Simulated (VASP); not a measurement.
# TaRu (P4/mmm) in VASP: a series of runs

The runs below take TaRu through single point, with PBEsol.

Everything below comes from runs of VASP 6.6.1. Logs are shortened: lines on timing, memory, paths and dates and some standing lists are left out, and cuts for length are marked.

## (1) The cell of the first run

The structure is tetragonal, space group P4/mmm (No. 123). The conventional cell has a = 2.977 Å, b = 2.977 Å, c = 3.336 Å, α = 90.00°, β = 90.00°, γ = 90.00°. Ta (site symmetry 4/mmm) has 8 Ru at 2.69 Å and 6 Ta at 2.98 to 3.34 Å within 3.5 Å. Within 3.5 Å of Ru (site symmetry 4/mmm) lie 8 Ta at 2.69 Å and 6 Ru at 2.98 to 3.34 Å.

## (2) Single point, PBEsol, collinear spin, ferromagnetic start (14.79 Å³/atom)

The input, INCAR:

```
PREC = Accurate ; ENCUT = 520
EDIFF = 1E-7 ; ISMEAR = 0
SIGMA = 0.15 ; LREAL = False
LASPH = True ; NELM = 150
ALGO = Normal ; ISIF = 2
LWAVE = False ; LCHARG = False
ISPIN = 2 ; MAGMOM = 0 0.6
LORBIT = 11 ; NUPDOWN = 0.6
LMAXMIX = 4 ; GGA = PS
NBANDS = 24
```

The input, KPOINTS:

```
Automatic mesh
0
Gamma
  16 16 14
```

The input, POSCAR:

```
TaRu
1.0
    2.9773975094      0.0000000000      0.0000000000
    0.0000000000      2.9773975094      0.0000000000
    0.0000000000      0.0000000000      3.3356285553
Ta Ru
1 1
Direct
    0.5000000000      0.5000000000      0.5000000000
    0.0000000000      0.0000000000      0.0000000000
```

Potentials or basis: VASP PAW PBE potentials, release 64 (Ta_pv, Ru_pv).

Started as:

```bash
$ cat potpaw_PBE.64/Ta_pv/POTCAR potpaw_PBE.64/Ru_pv/POTCAR > POTCAR
$ mpirun -np 1 vasp_std > vasp.out
```

OUTCAR:

```text
PREC = Accurate
   ENCUT = 520
   EDIFF = 1E-7
   ISMEAR = 0
   LREAL = False
   LASPH = True
   NELM = 150
   ISIF = 2
   ISPIN = 2
   LORBIT = 11
   NUPDOWN = 0.6
   GGA = PS

 ion  position               nearest neighbor table
   1  0.500  0.500  0.500-   2 2.69   2 2.69   2 2.69   2 2.69   2 2.69   2 2.69   2 2.69   2 2.69

   2  0.000  0.000  0.000-   1 2.69   1 2.69   1 2.69   1 2.69   1 2.69   1 2.69   1 2.69   1 2.69

  LATTYP: Found a simple tetragonal cell.
 ALAT       =     2.9773975094
 C/A-ratio  =     1.1203168353

  Lattice vectors:

 A1 = (   2.9773975094,   0.0000000000,   0.0000000000)
 A2 = (   0.0000000000,   2.9773975094,   0.0000000000)
 A3 = (   0.0000000000,   0.0000000000,   3.3356285553)

Analysis of symmetry for initial positions (statically):
=====================================================================
 Subroutine PRICEL returns:
 Original cell was already a primitive cell.

 Routine SETGRP: Setting up the symmetry group for a
 simple tetragonal supercell.

 Subroutine GETGRP returns: Found 16 space group operations
 (whereof 16 operations were pure point group operations)
 out of a pool of 16 trial point group operations.

The static configuration has the point symmetry D_4h.

Analysis of symmetry for dynamics (positions and initial velocities):
=====================================================================
 Subroutine PRICEL returns:
 Original cell was already a primitive cell.

 Routine SETGRP: Setting up the symmetry group for a
 simple tetragonal supercell.

 Subroutine GETGRP returns: Found 16 space group operations
 (whereof 16 operations were pure point group operations)
 out of a pool of 16 trial point group operations.

The dynamic configuration has the point symmetry D_4h.

Analysis of structural, dynamic, and magnetic symmetry:
=====================================================================
 Subroutine PRICEL returns:
 Original cell was already a primitive cell.

 Routine SETGRP: Setting up the symmetry group for a
 simple tetragonal supercell.

 Subroutine GETGRP returns: Found 16 space group operations
 (whereof 16 operations were pure point group operations)
 out of a pool of 16 trial point group operations.

The overall configuration has the point symmetry D_4h.

 Subroutine INISYM returns: Found 16 space group operations
 (whereof 16 operations are pure point group operations),
 and found     1 'primitive' translations

----------------------------------------------------------------------------------------

                                     Primitive cell

  volume of cell :      29.5700

  direct lattice vectors                    reciprocal lattice vectors
     2.977397509  0.000000000  0.000000000     0.335863786  0.000000000  0.000000000
     0.000000000  2.977397509  0.000000000     0.000000000  0.335863786  0.000000000
     0.000000000  0.000000000  3.335628555     0.000000000  0.000000000  0.299793572

  length of vectors
     2.977397509  2.977397509  3.335628555     0.335863786  0.335863786  0.299793572

  position of ions in fractional coordinates (direct lattice)
     0.500000000  0.500000000  0.500000000
     0.000000000  0.000000000  0.000000000

  ion indices of the primitive-cell ions
   primitive index   ion index
                 1           1
                 2           2

----------------------------------------------------------------------------------------

 KPOINTS: Automatic mesh

Automatic generation of k-mesh.
 Grid dimensions read from file:
 generate k-points for:   16   16   14

 Generating k-lattice:

  Cartesian coordinates                     Fractional coordinates (reciprocal lattice)
     0.020991487  0.000000000  0.000000000     0.062500000  0.000000000  0.000000000
     0.000000000  0.020991487  0.000000000     0.000000000  0.062500000  0.000000000
     0.000000000  0.000000000  0.021413827     0.000000000  0.000000000  0.071428571

  Length of vectors
     0.020991487  0.020991487  0.021413827

  Shift w.r.t. Gamma in fractional coordinates (k-lattice)
     0.000000000  0.000000000  0.000000000

 Subroutine IBZKPT returns following result:
 ===========================================

 Found    360 irreducible k-points:

 Following reciprocal coordinates:
            Coordinates               Weight
  0.000000  0.000000  0.000000      1.000000
  0.062500  0.000000  0.000000      4.000000
  0.125000  0.000000  0.000000      4.000000
  0.187500  0.000000  0.000000      4.000000
  0.250000  0.000000  0.000000      4.000000
  0.312500  0.000000  0.000000      4.000000
[... 16 lines left out ...]
  0.437500  0.125000  0.000000      8.000000
  0.500000  0.125000  0.000000      4.000000
 [... further k-points ...]
   k-points           NKPTS =    360   k-points in BZ     NKDIM =    360   number of bands    NBANDS=     24
   number of dos      NEDOS =    301   number of ions     NIONS =      2
   total plane-waves  NPLWV =  16128
   dimension x,y,z NGX =    24 NGY =   24 NGZ =   28
   dimension x,y,z NGXF=    48 NGYF=   48 NGZF=   56
   ions per type =               1   1
   NGX,Y,Z   is equivalent  to a cutoff of  13.40, 13.40, 13.96 a.u.
   NGXF,Y,Z  is equivalent  to a cutoff of  26.80, 26.80, 27.91 a.u.
 SYSTEM =  unknown system
   PREC   = accura    normal or accurate (medium, high low for compatibility)
   ISTART =      0    job   : 0-new  1-cont  2-samecut
   ICHARG =      2    charge: 1-file 2-atom 10-const
   ISPIN  =      2    spin polarized calculation?
   LNONCOLLINEAR =      F non collinear calculations
   LSORBIT =      F    spin-orbit coupling
   LASPH  =      T    aspherical Exc in radial PAW
   ENCUT  =  520.0 eV  38.22 Ry    6.18 a.u.   5.54  5.54  6.20*2*pi/ulx,y,z
   NELM   =    150;   NELMIN=  2; NELMDL= -5     # of ELM steps
   EDIFF  = 0.1E-06   stopping-criterion for ELM
   LREAL  =      F    real-space projection
   EDIFFG = 0.1E-05   stopping-criterion for IOM
   NSW    =      0    number of steps for IOM
   IBRION =     -1    ionic relax: 0-MD 1-quasi-New 2-CG
   NFREE  =      0    steps in history (QN), initial steepest desc. (CG)
   ISIF   =      2    stress and relaxation
   ISYM   =      2    0-nonsym 1-usesym 2-fastsym
   POTIM  = 0.5000    time-step for ionic-motion
   TEBEG  =    0.0;   TEEND  =   0.0 temperature during run
   PSTRESS=    0.0 pullay stress
   NELECT =      25.0000    total number of electrons
   NUPDOWN=       0.6000    fix difference up-down
   EMIN   =  10.00;   EMAX   =-10.00  energy-range for DOS
   EFERMI =   0.00;   METHOD = LEGACY
   ISMEAR =     0;   SIGMA  =   0.15  broadening in eV -4-tet -1-fermi 0-gaus
   EFERMI_NEDOS =   21; number of points for ismear=-14 and -15
   IALGO  =     38    algorithm
   IMIX   =      4    mixing-type and parameters
     AMIX     =   0.40;   BMIX     =  1.00
     AMIX_MAG =   1.60;   BMIX_MAG =  1.00
  volume/ion in A,a.u.               =      14.79        99.77
  Fermi-wavevector in a.u.,A,eV,Ry     =   1.548000  2.925297 32.603711  2.396305
  Thomas-Fermi vector in A             =   2.653013
   LORBIT       =     11    0 simple, 1 ext, 2 COOP (PROOUT), +10 PAW based schemes
   GGA     = PS    functional components
   LHFCALC =     F    Hartree Fock is set to
   AEXX    =    0.0000 exact exchange contribution
   IVDW    =     0    specifies the selected vdW correction
   LEPSILON=     F    determine dielectric tensor
   LRPA    =     F    only Hartree local field effects (RPA)
 spin polarized calculation
 Gauss-broadening in eV      SIGMA  =   0.15
  energy-cutoff  :      520.00
  volume of cell :       29.57
 maximum number of plane-waves:       820
 NGX is ok and might be reduce to    24
   NGX = 11   NGY = 11   NGZ = 13

 number of electron      24.9999996 magnetization       0.6000000

 Free energy of the ion-electron system (eV)
  ---------------------------------------------------
  ext. energy  EPLUGINS =         0.00000000
  ---------------------------------------------------
  free energy    TOTEN  =       -23.18236071 eV

  energy without entropy =      -23.16326022  energy(sigma->0) =      -23.17281047

 E-fermi :   9.7903     XC(G=0): -13.7741

 val. band max:       10.2264481444   @ k =   0.5000   0.3750   0.0714
 cond. band min:       9.8018134490   @ k =   0.5000   0.4375   0.5000
 fundamental gap:     -0.4246346955
 Fermi energy:        10.2297033702

 spin component 1

 k-point     1 :       0.0000    0.0000    0.0000
  band No.  band energies     occupation
      1     -33.1006      1.00000
      2     -32.9677      1.00000
      3     -32.9677      1.00000
      4     -24.6540      1.00000
      5     -24.4742      1.00000
      6     -24.4742      1.00000
[... 16 lines left out ...]
     23      24.3763      0.00000
     24      26.5619      0.00000
[... 598 lines left out ...]
      2     -33.0547      1.00000
      3     -32.9728      1.00000
      4     -25.0744      1.00000
      5     -24.6463      1.00000
      6     -24.5298      1.00000
[... 16 lines left out ...]
     23      26.2187      0.00000
     24      27.2372      0.00000

 [... further k-points ...]

 spin component 2

 k-point     1 :       0.0000    0.0000    0.0000
  band No.  band energies     occupation
      1     -32.8736      1.00000
      2     -32.7841      1.00000
      3     -32.7841      1.00000
      4     -24.5263      1.00000
      5     -24.3367      1.00000
      6     -24.3367      1.00000
[... 16 lines left out ...]
     23      24.5525      0.00000
     24      26.7034      0.00000
[... 598 lines left out ...]
      2     -32.8271      1.00000
      3     -32.7892      1.00000
      4     -24.9303      1.00000
      5     -24.5194      1.00000
      6     -24.3916      1.00000
[... 16 lines left out ...]
     23      26.4215      0.00000
     24      27.4035      0.00000

 [... further k-points ...]

------------------------ aborting loop because EDIFF is reached ----------------------------------------

  FORCE on cell =-STRESS in cart. coord.  units (eV):
  Direction    XX          YY          ZZ          XY          YZ          ZX
  --------------------------------------------------------------------------------------
  -------------------------------------------------------------------------------------
  Total        2.7615058      2.7615058      2.6352577      0.0000000      0.0000000      0.0000000
  in kB      149.6253650    149.6253650    142.7849195      0.0000000      0.0000000      0.0000000
  external PRESSURE =     147.3452165 kB  Pullay stress =       0.0000000 kB

 VOLUME and BASIS-vectors are now :
 -----------------------------------------------------------------------------
  energy-cutoff  :      520.00
  volume of cell :       29.57
      direct lattice vectors                 reciprocal lattice vectors
     2.977397509  0.000000000  0.000000000     0.335863786  0.000000000  0.000000000
     0.000000000  2.977397509  0.000000000     0.000000000  0.335863786  0.000000000
     0.000000000  0.000000000  3.335628555     0.000000000  0.000000000  0.299793572

 POSITION                                       TOTAL-FORCE (eV/Angst)
 -----------------------------------------------------------------------------------
      1.48870      1.48870      1.66781         0.000000      0.000000      0.000000
      0.00000      0.00000      0.00000         0.000000      0.000000      0.000000
 -----------------------------------------------------------------------------------
    total drift:                                0.000000      0.000000     -0.000000

  FREE ENERGIE OF THE ION-ELECTRON SYSTEM (eV)
  ---------------------------------------------------
  free  energy   TOTEN  =       -23.1823607142 eV

  energy  without entropy=      -23.1632602159  energy(sigma->0) =      -23.17281047

 total charge

# of ion       s       p       d       tot
------------------------------------------
    1        0.398   6.240   2.349   8.987
    2        0.426   6.311   6.131  12.868
--------------------------------------------------
tot          0.823  12.551   8.480  21.854

 magnetization (x)

# of ion       s       p       d       tot
------------------------------------------
    1        0.005   0.011   0.211   0.227
    2        0.008   0.021   0.242   0.272
--------------------------------------------------
tot          0.013   0.033   0.453   0.499
```

Wall time 5.2 min (1 thread of Intel Xeon 8481C, shared host); peak memory 0.47 GiB.

Results:

* Free energy: -23.1824 eV
* Pressure: 14.7 GPa
* Net moment: 0.60 μB per cell
* Site moments: Ta +0.23; Ru +0.27 μB
* Valence electrons inside the program's atomic spheres: Ta 8.99; Ru 12.87

Caveat: the cell stands under pressure; the PAW data sets were made with another functional, which shifts forces and pressure a little; spin-orbit coupling is left out, which moves the levels of the heavy elements; the total moment is fixed, so each spin has its own Fermi level and the state may be an excited one.

## (3) Single point, PBEsol, collinear spin, ferromagnetic start (14.79 Å³/atom)

The input, INCAR:

```
PREC = Accurate ; ENCUT = 520
EDIFF = 1E-6 ; ISMEAR = 0
SIGMA = 0.15 ; LREAL = False
LASPH = True ; NELM = 150
ALGO = Normal ; ISIF = 2
LWAVE = False ; LCHARG = False
ISPIN = 2 ; MAGMOM = 0 0.75
LORBIT = 11 ; NUPDOWN = 0.75
LMAXMIX = 4 ; GGA = PS
NBANDS = 24
```

KPOINTS is that of step 2.

POSCAR is that of step 2.

Potentials or basis: VASP PAW PBE potentials, release 64 (Ta_pv, Ru_pv).

Started as:

```bash
$ cat potpaw_PBE.64/Ta_pv/POTCAR potpaw_PBE.64/Ru_pv/POTCAR > POTCAR
$ mpirun -np 1 vasp_std > vasp.out
```

Run time: 4.8 min. Hardware: 1 thread of Intel Xeon (Emerald Rapids), shared host; peak memory 0.47 GiB.

Results (log left out):

| Property | Result |
| --- | --- |
| Free energy | -23.1440 eV |
| Pressure | 15.0 GPa |
| Net moment | 0.75 μB per cell |
| Site moments | Ta +0.28; Ru +0.34 μB |
| Valence electrons inside the program's atomic spheres | Ta 8.99; Ru 12.87 |

Stress tensor (GPa, compression positive):
```
15.24  0.00  0.00
 0.00 15.24  0.00
 0.00  0.00 14.47
```

Caveat: the cell stands under pressure; the PAW data sets were made with another functional, which shifts forces and pressure a little; spin-orbit coupling is left out, which moves the levels of the heavy elements; the total moment is fixed, so each spin has its own Fermi level and the state may be an excited one.
